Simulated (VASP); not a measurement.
# Ca12Sn4H7 (a cell with a defect) in VASP: notebook, part 2 of 2

VASP 6.6.1. Earlier steps stand in the parts before.

### Step 3. Single point, PBE

The input, INCAR:

```
SYSTEM = Ca12Sn4H7
PREC     = Accurate       ! precision mode
ENCUT    = 520            ! plane-wave cutoff, eV
EDIFF    = 1E-6           ! SCF threshold, eV
ISMEAR   = -1             ! smearing method
SIGMA    = 0.05           ! smearing width, eV
LREAL    = Auto         
LASPH    = .True.         ! aspherical terms in the spheres
NELM     = 100            ! most SCF steps
ALGO     = Normal         ! electronic algorithm
ISIF     = 2              ! what is computed and relaxed
LWAVE    = .False.        ! write WAVECAR
LCHARG   = .False.        ! write CHGCAR
GGA      = PE             ! functional
NBANDS   = 108            ! bands
```

The input, KPOINTS:

```
Automatic mesh
0
Gamma
  1 1 1
  0 0 0
```

The input, POSCAR:

```
Ca12Sn4H7
1.0
    4.4330000000     -5.6855000000      0.0000000000
    4.4330000000      5.6855000000      0.0000000000
    0.0000000000      0.0000000000     10.4400000000
Ca Sn H
12 4 7
Direct
    0.8718264857      0.0787036293      0.1268199234
    0.0963938921      0.9202088600      0.3509291188
    0.8011414946      0.5576448804      0.1414080460
    0.1836205474      0.4402910249      0.3786015326
    0.5664918998      0.8512161985      0.3957567050
    0.4276991705      0.1512766923      0.1097892720
    0.9029370407      0.0637672228      0.6466187739
    0.1046193491      0.8650625819      0.8710440613
    0.8848391602      0.5522914511      0.6105459770
    0.1529671502      0.4102180517      0.8708812261
    0.5865055137      0.7568511297      0.8704406130
    0.4573204514      0.1798778342      0.6311302682
    0.2609560062      0.7094477835      0.1358141762
    0.6940467054      0.3106679348      0.3830363985
    0.2990506985      0.7614726491      0.6181609195
    0.7335031346      0.2771668406      0.8597701149
    0.8271914569      0.8280532984      0.2532088123
    0.8170762725      0.7888113882     -0.0196455939
    0.1885976389      0.1747905858      0.2728639847
    0.1858484079      0.2296264398      0.5608141762
    0.8001553088      0.7900770395      0.7398084291
    0.8391406805      0.8280598609      0.5025191571
    0.2123243850      0.1543347623      0.9119540230
```

Potentials or basis: VASP PAW PBE potentials, release 64 (Ca_sv, Sn_d, H).

Started as:

```sh
$ cat potpaw_PBE.64/Ca_sv/POTCAR potpaw_PBE.64/Sn_d/POTCAR potpaw_PBE.64/H/POTCAR > POTCAR
$ mpirun -np 1 vasp_gam > vasp.out
```

OUTCAR:

```text
SYSTEM = Ca12Sn4H7
   PREC = Accurate
   ENCUT = 520
   EDIFF = 1E-6
   ISMEAR = -1
   LREAL = Auto
   LASPH = .True.
   NELM = 100
   ISIF = 2
   GGA = PE

 ion  position               nearest neighbor table
   1  0.872  0.079  0.127-  16 3.39
   2  0.096  0.920  0.351-  19 1.97  13 3.10
   3  0.801  0.558  0.141-  14 3.08  13 3.23
   4  0.184  0.440  0.379-  13 3.16  15 3.37  14 3.42
   5  0.566  0.851  0.396-  15 2.99  14 3.22
   6  0.428  0.151  0.110-  13 3.13  16 3.39
   7  0.903  0.064  0.647-  16 3.12
   8  0.105  0.865  0.871-  15 3.16  13 3.28
   9  0.885  0.552  0.611-  15 3.00  14 3.07  16 3.29
  10  0.153  0.410  0.871-  16 2.94
  11  0.587  0.757  0.870-  18 1.99  21 2.03  15 3.36
  12  0.457  0.180  0.631-  15 2.96  16 3.08  14 3.12
  13  0.261  0.709  0.136-   2 3.10   6 3.13   4 3.16   3 3.23   8 3.28
  14  0.694  0.311  0.383-   9 3.07   3 3.08  12 3.12   5 3.22   4 3.42
  15  0.299  0.761  0.618-  12 2.96   5 2.99   9 3.00   8 3.16  11 3.36   4 3.37
  16  0.734  0.277  0.860-  10 2.94  12 3.08   7 3.12   9 3.29   1 3.39   6 3.39
  17  0.827  0.828  0.253-
  18  0.817  0.789  0.980-  11 1.99
  19  0.189  0.175  0.273-   2 1.97
  20  0.186  0.230  0.561-
  21  0.800  0.790  0.740-  11 2.03
  22  0.839  0.828  0.503-
  23  0.212  0.154  0.912-

  LATTYP: Found a base centered orthorhombic cell.
 ALAT       =     8.8660000000
 B/A-ratio  =     1.2825400406
 C/A-ratio  =     1.1775321453

  Lattice vectors:

 A1 = (   4.4330000000,  -5.6855000000,   0.0000000000)
 A2 = (   4.4330000000,   5.6855000000,   0.0000000000)
 A3 = (   0.0000000000,   0.0000000000,  10.4400000000)

Analysis of symmetry for initial positions (statically):
=====================================================================
 Subroutine PRICEL returns:
 Original cell was already a primitive cell.

 Routine SETGRP: Setting up the symmetry group for a
 base centered orthorhombic supercell.

 Subroutine GETGRP returns: Found  1 space group operations
 (whereof  1 operations were pure point group operations)
 out of a pool of  8 trial point group operations.

The static configuration has the point symmetry C_1 .

Analysis of symmetry for dynamics (positions and initial velocities):
=====================================================================
 Subroutine PRICEL returns:
 Original cell was already a primitive cell.

 Routine SETGRP: Setting up the symmetry group for a
 base centered orthorhombic supercell.

 Subroutine GETGRP returns: Found  1 space group operations
 (whereof  1 operations were pure point group operations)
 out of a pool of  8 trial point group operations.

The dynamic configuration has the point symmetry C_1 .

 Subroutine INISYM returns: Found  1 space group operations
 (whereof  1 operations are pure point group operations),
 and found     1 'primitive' translations

----------------------------------------------------------------------------------------

                                     Primitive cell

  volume of cell :     526.2558

  direct lattice vectors                    reciprocal lattice vectors
[... 79 lines left out ...]
 Subroutine IBZKPT returns following result:
 ===========================================

 Found      1 irreducible k-points:

 Following reciprocal coordinates:
            Coordinates               Weight
  0.000000  0.000000  0.000000      1.000000
   k-points           NKPTS =      1   k-points in BZ     NKDIM =      1   number of bands    NBANDS=    108
   number of dos      NEDOS =    301   number of ions     NIONS =     23
   total plane-waves  NPLWV = 233280
   dimension x,y,z NGX =    54 NGY =   54 NGZ =   80
   dimension x,y,z NGXF=   108 NGYF=  108 NGZF=  160
   ions per type =              12   4   7
   NGX,Y,Z   is equivalent  to a cutoff of  12.45, 12.45, 12.74 a.u.
   NGXF,Y,Z  is equivalent  to a cutoff of  24.90, 24.90, 25.48 a.u.
 SYSTEM =  Ca12Sn4H7
   PREC   = accura    normal or accurate (medium, high low for compatibility)
   ISTART =      0    job   : 0-new  1-cont  2-samecut
   ICHARG =      2    charge: 1-file 2-atom 10-const
   ISPIN  =      1    spin polarized calculation?
   LNONCOLLINEAR =      F non collinear calculations
   LSORBIT =      F    spin-orbit coupling
   LASPH  =      T    aspherical Exc in radial PAW
   ENCUT  =  520.0 eV  38.22 Ry    6.18 a.u.  13.40 13.40 19.41*2*pi/ulx,y,z
   NELM   =    100;   NELMIN=  2; NELMDL= -5     # of ELM steps
   EDIFF  = 0.1E-05   stopping-criterion for ELM
   LREAL  =      T    real-space projection
   EDIFFG = 0.1E-04   stopping-criterion for IOM
   NSW    =      0    number of steps for IOM
   IBRION =     -1    ionic relax: 0-MD 1-quasi-New 2-CG
   NFREE  =      0    steps in history (QN), initial steepest desc. (CG)
   ISIF   =      2    stress and relaxation
   ISYM   =      2    0-nonsym 1-usesym 2-fastsym
   POTIM  = 0.5000    time-step for ionic-motion
   TEBEG  =    0.0;   TEEND  =   0.0 temperature during run
   PSTRESS=    0.0 pullay stress
   NELECT =     183.0000    total number of electrons
   NUPDOWN=      -1.0000    fix difference up-down
   EMIN   =  10.00;   EMAX   =-10.00  energy-range for DOS
   EFERMI =   0.00;   METHOD = LEGACY
   ISMEAR =    -1;   SIGMA  =   0.05  broadening in eV -4-tet -1-fermi 0-gaus
   EFERMI_NEDOS =   21; number of points for ismear=-14 and -15
   IALGO  =     38    algorithm
   IMIX   =      4    mixing-type and parameters
     AMIX     =   0.40;   BMIX     =  1.00
     AMIX_MAG =   1.60;   BMIX_MAG =  1.00
  volume/ion in A,a.u.               =      22.88       154.41
  Fermi-wavevector in a.u.,A,eV,Ry     =   1.151223  2.175497 18.032006  1.325315
  Thomas-Fermi vector in A             =   2.287882
   LORBIT       =      0    0 simple, 1 ext, 2 COOP (PROOUT), +10 PAW based schemes
   GGA     = PE    functional components
   LHFCALC =     F    Hartree Fock is set to
   AEXX    =    0.0000 exact exchange contribution
   IVDW    =     0    specifies the selected vdW correction
   LEPSILON=     F    determine dielectric tensor
   LRPA    =     F    only Hartree local field effects (RPA)
 non-spin polarized calculation
  energy-cutoff  :      520.00
  volume of cell :      526.26
 maximum number of plane-waves:      7092
 NGX is ok and might be reduce to    54
   NGX = 27   NGY = 27   NGZ = 39

 number of electron     182.9999993 magnetization

 Free energy of the ion-electron system (eV)
  ---------------------------------------------------
  ext. energy  EPLUGINS =         0.00000000
  ---------------------------------------------------
  free energy    TOTEN  =       -73.17562363 eV

  energy without entropy =      -73.09636533  energy(sigma->0) =      -73.13599448

 E-fermi :   3.4718     XC(G=0):  -8.8478

 val. band max:        3.4677070602   @ k =   0.0000   0.0000   0.0000
 cond. band min:       4.1519119426   @ k =   0.0000   0.0000   0.0000
 fundamental gap:      0.6842048824
 Fermi energy:         3.4718211837

 k-point     1 :       0.0000    0.0000    0.0000
  band No.  band energies     occupation
      1     -37.9658      2.00000
      2     -37.9011      2.00000
      3     -37.8896      2.00000
      4     -37.7391      2.00000
      5     -37.5849      2.00000
      6     -37.5732      2.00000
[... 95 lines left out ...]
    102       5.2855      0.00000
    103       5.3605      0.00000
 [bands above 103 left out]

------------------------ aborting loop because EDIFF is reached ----------------------------------------

  FORCE on cell =-STRESS in cart. coord.  units (eV):
  Direction    XX          YY          ZZ          XY          YZ          ZX
  --------------------------------------------------------------------------------------
  -------------------------------------------------------------------------------------
  Total       13.7600128      6.1503668      5.6904578      0.1081220     -1.9120702     -0.6420665
  in kB       41.8921384     18.7246932     17.3245076      0.3291758     -5.8212672     -1.9547612
  external PRESSURE =      25.9804464 kB  Pullay stress =       0.0000000 kB

 VOLUME and BASIS-vectors are now :
 -----------------------------------------------------------------------------
  energy-cutoff  :      520.00
  volume of cell :      526.26
      direct lattice vectors                 reciprocal lattice vectors
     4.433000000 -5.685500000  0.000000000     0.112790435 -0.087943013  0.000000000
     4.433000000  5.685500000  0.000000000     0.112790435  0.087943013  0.000000000
     0.000000000  0.000000000 10.440000000     0.000000000  0.000000000  0.095785441

 POSITION                                       TOTAL-FORCE (eV/Angst)
 -----------------------------------------------------------------------------------
      4.21370     -4.50930      1.32400         0.296577     -0.238916     -0.426018
      4.50660      4.68380      3.66370        -0.834198     -0.499563      1.801309
      6.02350     -1.38440      1.47630         0.315466     -0.020578     -0.500737
      2.76580      1.45930      3.95260        -0.109361     -0.272825      0.021692
      6.28470      1.61880      4.13170         0.288877     -0.636192     -0.771805
      2.56660     -1.57160      1.14620         0.048096      0.480521     -0.025525
[... 15 lines left out ...]
      7.39070     -0.06300      5.24630         0.077005     -0.041485     -0.119328
      1.62540     -0.32970      9.52080         0.184226     -0.331191      0.315631
 -----------------------------------------------------------------------------------
    total drift:                               -0.010021     -0.008588     -0.024235

  FREE ENERGIE OF THE ION-ELECTRON SYSTEM (eV)
  ---------------------------------------------------
  free  energy   TOTEN  =       -73.1756236267 eV

  energy  without entropy=      -73.0963653252  energy(sigma->0) =      -73.13599448
```

Run time: 72 s. Hardware: 1 thread of Intel Xeon Platinum 8488C (Sapphire Rapids), shared host; peak memory 0.5 GiB.

What came out:

| Item | Value |
| --- | --- |
| Free energy | -73.1756 eV |
| Pressure | 2.6 GPa |
| Largest force | 2.047 eV/Å |
| Band gap on the k mesh | none (metal or under the smearing width) |

Forces in eV/Å, atoms in the order of the input:
```
Ca   0.297 -0.239 -0.426
Ca  -0.834 -0.500  1.801
Ca   0.315 -0.021 -0.501
Ca  -0.109 -0.273  0.022
Ca   0.289 -0.636 -0.772
Ca   0.048  0.481 -0.026
Ca  -0.214  0.013 -1.156
Ca  -0.817 -0.024  0.527
Ca  -0.206  1.089  0.256
Ca   1.062  0.439  0.278
Ca  -0.754  1.153 -0.179
Ca   0.344  0.464  0.028
Sn   0.263 -0.516 -0.689
Sn  -0.295 -0.755 -0.622
Sn  -0.672 -0.406  0.490
Sn  -0.363  0.126  1.061
H   -0.257  0.272 -0.057
H    0.668 -0.349  0.903
H    0.581  0.493 -0.968
H   -0.153  0.284  0.006
H    0.549 -0.723 -0.175
H    0.077 -0.041 -0.119
H    0.184 -0.331  0.316
```

Stress tensor (GPa, compression positive):
```
 4.19  0.03 -0.20
 0.03  1.87 -0.58
-0.20 -0.58  1.73
```

### Step 4. Molecular dynamics, PBE

The input, INCAR:

```
PREC = Accurate ; ENCUT = 520
EDIFF = 1E-5 ; ISMEAR = -1
SIGMA = 0.05 ; LREAL = Auto
LASPH = True ; NELM = 100
ALGO = Fast ; ISIF = 2
LWAVE = False ; LCHARG = False
GGA = PE ; NBANDS = 108
IBRION = 0 ; NSW = 40
POTIM = 0.75 ; TEBEG = 650.0
TEEND = 650.0 ; ISYM = 0
NELMIN = 4 ; RANDOM_SEED = 577957 0 0
MDALGO = 2 ; SMASS = 0
```

The input, KPOINTS:

```
Automatic mesh
0
Gamma
  1 1 1
```

The input, POSCAR:

```
Ca12Sn4H7
1.0
    4.4330000000     -5.6855000000      0.0000000000
    4.4330000000      5.6855000000      0.0000000000
    0.0000000000      0.0000000000     10.4400000000
Ca Sn H
12 4 7
Direct
    0.8551962300      0.0500726500      0.1204796300
    0.0784791200      0.9235503100      0.3887808200
    0.8685553000      0.5936726300      0.1290516400
    0.1491089400      0.4367773700      0.3719945300
    0.5614454000      0.8180949500      0.3904055200
    0.4263262600      0.1962700000      0.1425494700
    0.9292580800      0.1341315100      0.6310709700
    0.0779344600      0.8869508600      0.8569799800
    0.7960306000      0.5676849600      0.6142732700
    0.1822660600      0.4269089400      0.8793162300
    0.5762225400      0.8777594300      0.8584460000
    0.4304939000      0.1623368700      0.6118228000
    0.3312943000      0.7262859000      0.1094271600
    0.7228498100      0.2397623700      0.3805773500
    0.2780449300      0.6603571200      0.6342919400
    0.6917679800      0.3477008200      0.8778925100
    0.8001521700      0.8247772400      0.2627051300
    0.8413218100      0.8127834400     -0.0189797700
    0.1150445700      0.2482328900      0.1837335200
    0.2039370600      0.2018921200      0.4931994000
    0.8127222700      0.8364293600      0.7523159400
    0.8144096700      0.8753042900      0.5062439500
    0.1728792900      0.1504345200      0.7549999700
```

Started as:

```sh
$ cat potpaw_PBE.64/Ca_sv/POTCAR potpaw_PBE.64/Sn_d/POTCAR potpaw_PBE.64/H/POTCAR > POTCAR
$ mpirun -np 1 vasp_gam > vasp.out
```

Wall time 36 min (1 thread of Intel Xeon Platinum 8488C (Sapphire Rapids), shared host); peak memory 0.64 GiB.

The path:
```csv
step,potential energy change (eV),largest force (eV/Å),pressure (GPa),volume (Å³),temperature (K)
1,0.0000,0.9918,1.54,526.26,653
2,-0.0304,0.9940,1.64,526.26,660
3,-0.0539,0.9914,1.64,526.26,668
4,-0.0678,0.9924,1.65,526.26,672
5,-0.0690,0.9984,1.66,526.26,671
6,-0.0552,1.0541,1.68,526.26,664
7,-0.0246,1.1286,1.72,526.26,651
8,0.0231,1.2092,1.76,526.26,632
9,0.0861,1.2921,1.80,526.26,608
10,0.1602,1.3718,1.85,526.26,582
11,0.2387,1.5028,1.90,526.26,555
12,0.3128,1.6463,1.95,526.26,532
13,0.3735,1.7314,1.99,526.26,515
14,0.4129,1.7457,2.02,526.26,509
15,0.4262,1.6851,2.03,526.26,514
16,0.4121,1.5560,2.04,526.26,532
17,0.3736,1.4141,2.02,526.26,561
18,0.3164,1.3175,2.00,526.26,600
19,0.2485,1.2103,1.97,526.26,645
20,0.1786,1.1845,1.94,526.26,693
21,0.1151,1.1490,1.92,526.26,738
22,0.0654,1.1066,1.89,526.26,778
23,0.0353,1.1126,1.87,526.26,808
24,0.0284,1.1450,1.86,526.26,825
25,0.0460,1.1756,1.85,526.26,829
26,0.0870,1.2045,1.86,526.26,819
27,0.1482,1.2326,1.87,526.26,796
28,0.2248,1.2592,1.89,526.26,764
29,0.3110,1.2842,1.91,526.26,725
30,0.4003,1.3082,1.93,526.26,684
31,0.4862,1.3300,1.95,526.26,644
32,0.5627,1.3494,1.98,526.26,607
33,0.6246,1.4173,1.99,526.26,577
34,0.6682,1.4826,2.01,526.26,556
35,0.6914,1.5204,2.01,526.26,543
36,0.6940,1.5174,2.02,526.26,540
37,0.6782,1.4691,2.02,526.26,546
38,0.6479,1.4440,2.01,526.26,559
39,0.6089,1.4532,2.00,526.26,577
40,0.5680,1.4596,1.99,526.26,598
```
